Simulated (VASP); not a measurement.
# Li8Nb7SiO23 (a cell with a defect) in VASP: notebook, part 3 of 3

VASP 6.6.1. The steps go on from the part before.

### Step 5. Single point, PBE

INCAR

```
ALGO = Normal
EDIFF = 1E-6
ENCUT = 650
GGA = PE
GGA_COMPAT = F
ISIF = 2
ISMEAR = 0
LASPH = T
LCHARG = T
LELF = T
LREAL = Auto
LVHAR = T
LWAVE = F
NBANDS = 154
NELECT = 256.0
NELM = 120
PREC = Accurate
SIGMA = 0.01
```

KPOINTS

```
Automatic mesh
0
Gamma
  1 1 1
  0.25 0.25 0.25
```

POSCAR

```
Li8Nb7SiO23
1.0
    2.5949501400      1.4981951600      4.6722232500
   -5.1899002700      2.9963903200      9.3444465000
    0.0000000000     -5.9927806400      9.3444465000
Li Nb O Si
8 7 23 1
Direct
    0.7352112010      0.3521745943      0.3654171914
    0.1845196070      0.1090395153      0.1264624887
    0.8018218068      0.3654565391      0.8616631205
    0.1845733122      0.1147473070      0.6176852525
    0.6988905895      0.8505414936      0.3737635273
    0.2199114477      0.6061790615      0.1113050901
    0.7456033255      0.8251537854      0.8636601760
    0.2120838546      0.6200500464      0.6079217337
    1.0216888070      0.4989081936      0.4987162870
    0.5070949932      0.2436526859      0.2540879513
    1.0326865412      0.4833505343      0.9914152771
    0.9792740820      1.0029456756      0.5125782086
    0.4996915671      0.7478442215      0.2457265755
    0.9469708745      1.0063181300      1.0048243350
    0.4950466899      0.7499489141      0.7529639689
    0.2693011543      0.3258213560      0.4350774845
    0.6679342919      0.4367395878      0.1285720923
    0.8763491646      0.1461261332      0.3283943606
    0.3873043669      0.0703904912      0.3919241387
    0.8153095454      0.1822943027      0.0677339199
    0.1662376856      0.3778683417      0.1837896541
    0.2846748181      0.3148508606      0.9139859097
    0.6469189738      0.4448200390      0.6373062373
    0.8459500761      0.1477203108      0.8237492076
    0.7556141175      0.1932353499      0.5987638987
    0.1921287423      0.3827237833      0.6832357578
    0.2545019448      0.8319466821      0.4435353871
    0.6035387104      0.9525509042      0.1392779953
    0.8802411277      0.6435982191      0.3263786480
    0.3944013394      0.5681975521      0.3845301020
    0.7868059637      0.6872756466      0.0734585255
    0.1545031833      0.8893083307      0.1797536740
    0.2757009972      0.8356379822      0.9387888862
    0.6274341134      0.9455819423      0.6442412534
    0.8935206147      0.6375974252      0.8221661393
    0.3978877183      0.5659236808      0.8906929672
    0.7789225482      0.6911079998      0.5764862284
    0.1353481682      0.8822141189      0.7004933957
    0.5296324900      0.2964349311      0.7193829386
```

Potentials or basis: VASP PAW PBE potentials, release 64 (Li_sv, Nb_sv, O, Si).

Started as:

```console
$ cat potpaw_PBE.64/Li_sv/POTCAR potpaw_PBE.64/Nb_sv/POTCAR potpaw_PBE.64/O/POTCAR potpaw_PBE.64/Si/POTCAR > POTCAR
$ mpirun -np 1 vasp_std > vasp.out
```

OUTCAR:

```text
EDIFF = 1E-6
   ENCUT = 650
   GGA = PE
   ISIF = 2
   ISMEAR = 0
   LASPH = T
   LREAL = Auto
   NELECT = 256.0
   NELM = 120
   PREC = Accurate

 ion  position               nearest neighbor table
   1  0.735  0.352  0.365-  30 2.09  21 2.14  18 2.17  25 2.19
   2  0.185  0.109  0.126-  28 2.00  18 2.01  20 2.08  22 2.23  32 2.25
   3  0.802  0.365  0.862-  26 1.97  20 2.04  36 2.11
   4  0.185  0.115  0.618-  24 2.06  25 2.12  16 2.15  34 2.16  39 2.87
   5  0.699  0.851  0.374-  37 2.04  19 2.10  29 2.17  27 2.23
   6  0.220  0.606  0.111-  29 2.14  17 2.15  33 2.23  31 2.25  36 2.28
   7  0.746  0.825  0.864-  35 1.99  31 2.00  38 2.05  33 2.20
   8  0.212  0.620  0.608-  35 2.05  27 2.06  23 2.15  37 2.24  39 2.80
   9  0.022  0.499  0.499-  16 1.88  29 1.92  23 1.95  30 2.05  26 2.14  37 2.15
  10  0.507  0.244  0.254-  19 1.86  21 1.89  20 1.99  16 2.08  18 2.11  17 2.17
  11  0.033  0.483  0.991-  17 1.87  35 1.89  22 1.92  21 2.11  36 2.14  31 2.29
  12  0.979  0.003  0.513-  34 1.87  27 1.89  18 1.92  38 2.12  19 2.20  25 2.21
  13  0.500  0.748  0.246-  31 1.86  30 1.88  32 1.89  28 2.14  29 2.19  27 2.25
  14  0.947  0.006  0.005-  28 1.81  24 1.88  33 1.90  20 2.05  32 2.19
  15  0.495  0.750  0.753-  38 1.88  37 1.89  36 1.90  34 2.14  33 2.17  35 2.18
  16  0.269  0.326  0.435-   9 1.88  10 2.08   4 2.15
  17  0.668  0.437  0.129-  11 1.87   6 2.15  10 2.17
[... 6 lines left out ...]
  24  0.846  0.148  0.824-  14 1.88  39 2.01   4 2.06
  25  0.756  0.193  0.599-  39 1.70   4 2.12   1 2.19  12 2.21
  26  0.192  0.383  0.683-  39 1.73   3 1.97   9 2.14
  27  0.255  0.832  0.444-  12 1.89   8 2.06   5 2.23  13 2.25
  28  0.604  0.953  0.139-  14 1.81   2 2.00  13 2.14
  29  0.880  0.644  0.326-   9 1.92   6 2.14   5 2.17  13 2.19
  30  0.394  0.568  0.385-  13 1.88   9 2.05   1 2.09
  31  0.787  0.687  0.073-  13 1.86   7 2.00   6 2.25  11 2.29
  32  0.155  0.889  0.180-  13 1.89  14 2.19   2 2.25
  33  0.276  0.836  0.939-  14 1.90  15 2.17   7 2.20   6 2.23
  34  0.627  0.946  0.644-  12 1.87  15 2.14   4 2.16
  35  0.894  0.638  0.822-  11 1.89   7 1.99   8 2.05  15 2.18
  36  0.398  0.566  0.891-  15 1.90   3 2.11  11 2.14   6 2.28
  37  0.779  0.691  0.576-  15 1.89   5 2.04   9 2.15   8 2.24
  38  0.135  0.882  0.700-  15 1.88   7 2.05  12 2.12
  39  0.530  0.296  0.719-  23 1.68  25 1.70  26 1.73  22 1.85  24 2.01   8 2.80   4 2.87

  LATTYP: Found a base centered monoclinic cell.
 ALAT       =    15.1977748256
 B/A-ratio  =     0.6829815986
 C/A-ratio  =     0.3652177898
 COS(beta)  =    -0.0918250328

  Lattice vectors:

 A1 = (   7.7848504100,  -1.4981951600,  -4.6722232500)
 A2 = (   2.5949501400,   7.4909758000,  -4.6722232500)
 A3 = (   2.5949501400,   1.4981951600,   4.6722232500)

Analysis of symmetry for initial positions (statically):
=====================================================================
 Subroutine PRICEL returns:
 Original cell was already a primitive cell.

 Routine SETGRP: Setting up the symmetry group for a
 base centered monoclinic supercell.

 Subroutine GETGRP returns: Found  1 space group operations
 (whereof  1 operations were pure point group operations)
 out of a pool of  4 trial point group operations.

The static configuration has the point symmetry C_1 .

Analysis of symmetry for dynamics (positions and initial velocities):
=====================================================================
 Subroutine PRICEL returns:
 Original cell was already a primitive cell.

 Routine SETGRP: Setting up the symmetry group for a
 base centered monoclinic supercell.

 Subroutine GETGRP returns: Found  1 space group operations
 (whereof  1 operations were pure point group operations)
[... 136 lines left out ...]
   total plane-waves  NPLWV = 442368
   dimension x,y,z NGX =    48 NGY =   96 NGZ =   96
   dimension x,y,z NGXF=    96 NGYF=  192 NGZF=  192
   ions per type =               8   7  23   1
   NGX,Y,Z   is equivalent  to a cutoff of  14.38, 14.38, 14.38 a.u.
   NGXF,Y,Z  is equivalent  to a cutoff of  28.75, 28.75, 28.75 a.u.
 SYSTEM =  unknown system
   PREC   = accura    normal or accurate (medium, high low for compatibility)
   ISTART =      0    job   : 0-new  1-cont  2-samecut
   ICHARG =      2    charge: 1-file 2-atom 10-const
   ISPIN  =      1    spin polarized calculation?
   LNONCOLLINEAR =      F non collinear calculations
   LSORBIT =      F    spin-orbit coupling
   LASPH  =      T    aspherical Exc in radial PAW
   ENCUT  =  650.0 eV  47.77 Ry    6.91 a.u.  11.54 23.08 23.08*2*pi/ulx,y,z
   NELM   =    120;   NELMIN=  2; NELMDL= -5     # of ELM steps
   EDIFF  = 0.1E-05   stopping-criterion for ELM
   LREAL  =      T    real-space projection
   EDIFFG = 0.1E-04   stopping-criterion for IOM
   NSW    =      0    number of steps for IOM
   IBRION =     -1    ionic relax: 0-MD 1-quasi-New 2-CG
   NFREE  =      0    steps in history (QN), initial steepest desc. (CG)
   ISIF   =      2    stress and relaxation
   ISYM   =      2    0-nonsym 1-usesym 2-fastsym
   POTIM  = 0.5000    time-step for ionic-motion
   TEBEG  =    0.0;   TEEND  =   0.0 temperature during run
   PSTRESS=    0.0 pullay stress
   NELECT =     256.0000    total number of electrons
   NUPDOWN=      -1.0000    fix difference up-down
   EMIN   =  10.00;   EMAX   =-10.00  energy-range for DOS
   EFERMI =   0.00;   METHOD = LEGACY
   ISMEAR =     0;   SIGMA  =   0.01  broadening in eV -4-tet -1-fermi 0-gaus
   EFERMI_NEDOS =   21; number of points for ismear=-14 and -15
   IALGO  =     38    algorithm
   IMIX   =      4    mixing-type and parameters
     AMIX     =   0.40;   BMIX     =  1.00
     AMIX_MAG =   1.60;   BMIX_MAG =  1.00
  volume/ion in A,a.u.               =      11.18        75.43
  Fermi-wavevector in a.u.,A,eV,Ry     =   1.370916  2.590655 25.570922  1.879410
  Thomas-Fermi vector in A             =   2.496659
   LORBIT       =      0    0 simple, 1 ext, 2 COOP (PROOUT), +10 PAW based schemes
   GGA     = PE    functional components
   LHFCALC =     F    Hartree Fock is set to
   AEXX    =    0.0000 exact exchange contribution
   IVDW    =     0    specifies the selected vdW correction
   LEPSILON=     F    determine dielectric tensor
   LRPA    =     F    only Hartree local field effects (RPA)
 non-spin polarized calculation
 Gauss-broadening in eV      SIGMA  =   0.01
  energy-cutoff  :      650.00
  volume of cell :      435.95
 maximum number of plane-waves:     16398
 NGX is ok and might be reduce to    48
   NGX = 23   NGY = 47   NGZ = 47

 number of electron     255.9999996 magnetization

 Free energy of the ion-electron system (eV)
  ---------------------------------------------------
  ext. energy  EPLUGINS =         0.00000000
  ---------------------------------------------------
  free energy    TOTEN  =      -310.91618527 eV

  energy without entropy =     -310.91618527  energy(sigma->0) =     -310.91618527

 E-fermi :   3.5903     XC(G=0): -10.3559

 val. band max:        3.4987267804   @ k =   0.2500   0.2500   0.2500
 cond. band min:       6.4968598081   @ k =   0.2500   0.2500   0.2500
 fundamental gap:      2.9981330276
 Fermi energy:         3.5902992871

 k-point     1 :       0.2500    0.2500    0.2500
  band No.  band energies     occupation
      1     -51.3886      2.00000
      2     -51.3791      2.00000
      3     -51.3373      2.00000
      4     -51.3173      2.00000
      5     -51.2537      2.00000
      6     -51.2446      2.00000
[... 132 lines left out ...]
    139       7.4856      0.00000
    140       7.5887      0.00000
 [bands above 140 left out]

------------------------ aborting loop because EDIFF is reached ----------------------------------------

  FORCE on cell =-STRESS in cart. coord.  units (eV):
  Direction    XX          YY          ZZ          XY          YZ          ZX
  --------------------------------------------------------------------------------------
  -------------------------------------------------------------------------------------
  Total      -21.2702911    -10.5041988    -19.8612074     -2.4196605      8.7801554      0.7974604
  in kB      -78.1721003    -38.6047976    -72.9934675     -8.8926825     32.2686315      2.9308088
  external PRESSURE =     -63.2567885 kB  Pullay stress =       0.0000000 kB

 VOLUME and BASIS-vectors are now :
 -----------------------------------------------------------------------------
  energy-cutoff  :      650.00
  volume of cell :      435.95
      direct lattice vectors                 reciprocal lattice vectors
     2.594950140  1.498195160  4.672223250     0.192681930  0.111244964  0.071343623
    -5.189900270  2.996390320  9.344446500    -0.096340965  0.055622482  0.035671811
     0.000000000 -5.992780640  9.344446500     0.000000000 -0.111244964  0.035671811

 POSITION                                       TOTAL-FORCE (eV/Angst)
 -----------------------------------------------------------------------------------
      0.08009     -0.03312     10.14057         0.007631      0.003725     -0.005400
     -0.08709     -0.15469      3.06275        -0.001978     -0.002387     -0.002408
      0.18400     -2.86742     15.21304        -0.001138     -0.008382     -0.001685
     -0.11657     -3.08130      7.70654         0.002247      0.001606     -0.004042
     -2.60064      1.35575     14.70583        -0.007573      0.001426     -0.003552
     -2.57535      1.47879      7.73197         0.002512      0.000133     -0.001364
[... 31 lines left out ...]
     -4.22738     -1.35167     15.42190         0.015554      0.009899     -0.009085
     -0.16410     -2.62938     11.96682         0.021317     -0.050551      0.040129
 -----------------------------------------------------------------------------------
    total drift:                                0.000425      0.001501      0.004741

  FREE ENERGIE OF THE ION-ELECTRON SYSTEM (eV)
  ---------------------------------------------------
  free  energy   TOTEN  =      -310.9161852687 eV

  energy  without entropy=     -310.9161852687  energy(sigma->0) =     -310.91618527
```

Run time: 11 min. Hardware: 1 thread of Intel Xeon 8259CL, shared host; peak memory 0.9 GiB.

Results:

- Free energy: -310.9162 eV
- Largest force: 0.073 eV/Å

Forces in eV/Å, atoms in the order of the input:
```
Li   0.008  0.004 -0.005
Li  -0.002 -0.002 -0.002
Li  -0.001 -0.008 -0.002
Li   0.002  0.002 -0.004
Li  -0.008  0.001 -0.004
Li   0.003  0.000 -0.001
Li  -0.009  0.005  0.005
Li  -0.002  0.001  0.001
Nb  -0.011 -0.031  0.014
Nb  -0.006  0.012  0.018
Nb   0.006 -0.010  0.033
Nb  -0.013  0.018  0.029
Nb  -0.003  0.003  0.038
Nb   0.005  0.000  0.030
Nb  -0.028 -0.005  0.027
O   -0.004  0.014 -0.003
O    0.004 -0.011 -0.016
O    0.002 -0.025 -0.004
O   -0.005 -0.004 -0.009
O   -0.002 -0.018 -0.007
O    0.015  0.004  0.001
O   -0.006 -0.002  0.000
O    0.015  0.058  0.042
O   -0.003 -0.002 -0.001
O    0.033  0.020 -0.041
O   -0.043  0.017 -0.045
O    0.007  0.008 -0.008
O    0.010 -0.014 -0.019
O   -0.007 -0.007 -0.010
O   -0.018  0.002 -0.009
O    0.004 -0.007 -0.009
O    0.005  0.015 -0.009
O   -0.001  0.007 -0.008
O    0.008 -0.005 -0.011
O   -0.003 -0.002 -0.013
O   -0.006 -0.001 -0.013
O    0.017  0.005 -0.016
O    0.016  0.010 -0.009
Si   0.021 -0.051  0.040
```

Caveat: the k points lie up to 1.14 Å⁻¹ apart; the cell carries a net charge on a neutralising background, which shifts energy and pressure; the cell is charged against a uniform background, so pressure and absolute levels hang on convention.

### Step 6. Single point, LDA

INCAR

```
SYSTEM = Li8Nb7SiO23
PREC = Accurate
ENCUT = 650
EDIFF = 1E-6
ISMEAR = -1
SIGMA = 0.01
LREAL = Auto
LASPH = .True.
NELM = 120
ALGO = Normal
ISIF = 2
LWAVE = .False.
LCHARG = .False.
NELECT = 258.0
NBANDS = 154
GGA_COMPAT = .False.
```

KPOINTS is that of step 5.

POSCAR

```
Li8Nb7SiO23
1.0
    2.5949501352      1.4981951591      4.6722232478
   -5.1899002704      2.9963903182      9.3444464955
    0.0000000000     -5.9927806363      9.3444464955
Li Nb O Si
8 7 23 1
Direct
    0.7111430576      0.3645841769      0.3559858563
    0.2157878467      0.1240293631      0.1024223105
    0.7154155184      0.3360585796      0.8587895116
    0.2104978240      0.1097081108      0.6164392182
    0.7062603648      0.8516211187      0.3715636382
    0.2134609783      0.6097638935      0.1160923211
    0.7505861034      0.8406664832      0.8514449943
    0.2051756993      0.5999911152      0.6148933993
    0.9886912836      0.4890216980      0.5107703472
    0.5025253636      0.2514899978      0.2471492482
    0.9985111809      0.5001986036      1.0029710290
    0.9899951271      1.0101372612      0.5000980242
    0.4963979978      0.7498139062      0.2535401855
    0.9905783908      0.9959777450      1.0078017963
    0.4983946738      0.7500045774      0.7536742705
    0.2742785547      0.3199274556      0.4435823489
    0.6340263020      0.4464195828      0.1434608502
    0.8865929817      0.1408854585      0.3187564338
    0.3946518281      0.0709181962      0.3862971190
    0.7926112993      0.1936798808      0.0694123839
    0.1377625409      0.3923121795      0.1997301898
    0.2781471594      0.3221548348      0.9657209005
    0.6353787583      0.4231867150      0.6431273751
    0.9825142420      0.1351060086      0.8161073857
    0.7706139322      0.2045405250      0.5582115014
    0.1582026491      0.3975201709      0.6757617100
    0.2722486412      0.8290024652      0.4399027057
    0.6230015400      0.9562229574      0.1272808891
    0.8715539810      0.6421898241      0.3279070667
    0.3752464457      0.5773405676      0.3809788396
    0.7809332067      0.6989194731      0.0715443549
    0.1455450086      0.8969681293      0.1874203273
    0.2958208163      0.8180199980      0.9482716085
    0.6454315614      0.9442831595      0.6419910486
    0.8951620215      0.6395495710      0.8175175460
    0.3832127342      0.5749447227      0.8924724729
    0.7644543893      0.6911057316      0.5763068097
    0.1409895094      0.8941874105      0.6956253720
    0.4972893760      0.2625747935      0.7151005863
```

Potentials or basis: VASP PAW LDA potentials, release 64 (Li_sv, Nb_sv, O, Si).

Started as:

```console
$ cat potpaw_LDA.64/Li_sv/POTCAR potpaw_LDA.64/Nb_sv/POTCAR potpaw_LDA.64/O/POTCAR potpaw_LDA.64/Si/POTCAR > POTCAR
$ mpirun -np 1 vasp_std > vasp.out
```

Run time: 10 min. Hardware: 1 thread of Intel Xeon 8259CL, shared host; peak memory 0.65 GiB.

It converged, with:

- Free energy: -326.4238 eV
- Largest force: 0.400 eV/Å

Forces on the atoms (eV/Å):
```
Li   0.008 -0.007 -0.027
Li  -0.022 -0.035  0.034
Li   0.033 -0.035 -0.051
Li  -0.014 -0.019  0.013
Li   0.005 -0.023 -0.021
Li   0.010 -0.004 -0.009
Li   0.092  0.010 -0.066
Li  -0.004 -0.044 -0.036
Nb   0.042  0.019  0.163
Nb   0.011 -0.027  0.172
Nb  -0.050 -0.002  0.182
Nb   0.025  0.034  0.094
Nb  -0.005  0.020  0.123
Nb  -0.033 -0.166  0.030
Nb   0.020  0.031  0.116
O   -0.164  0.150 -0.040
O    0.240  0.061 -0.037
O   -0.081 -0.217 -0.043
O   -0.256  0.073 -0.035
O    0.034 -0.287 -0.080
O    0.191  0.178 -0.058
O   -0.220  0.008  0.116
O    0.191  0.144 -0.006
O    0.065 -0.230  0.079
O    0.113 -0.123 -0.130
O    0.056  0.270 -0.159
O   -0.170  0.199 -0.012
O    0.241  0.025  0.017
O   -0.073 -0.228 -0.072
O   -0.188  0.050 -0.012
O    0.062 -0.246 -0.056
O    0.168  0.149 -0.063
O   -0.196  0.151 -0.074
O    0.212  0.059 -0.031
O   -0.105 -0.245 -0.015
O   -0.270  0.048 -0.027
O    0.043 -0.234 -0.002
O    0.191  0.152 -0.043
Si  -0.199  0.341  0.066
```

Levels at points of the mesh, in eV from the Fermi level:
| k point | band 127 | band 128 | band 129 | band 130 | band 131 | band 132 |
| --- | --- | --- | --- | --- | --- | --- |
| (0.25, 0.25, 0.25) | -2.81 | -2.76 | -0.30 | 0.81 | 0.96 | 1.02 |

Caveat: the k points lie up to 1.14 Å⁻¹ apart; the cell carries a net charge on a neutralising background, which shifts energy and pressure; the cell is charged against a uniform background, so pressure and absolute levels hang on convention.
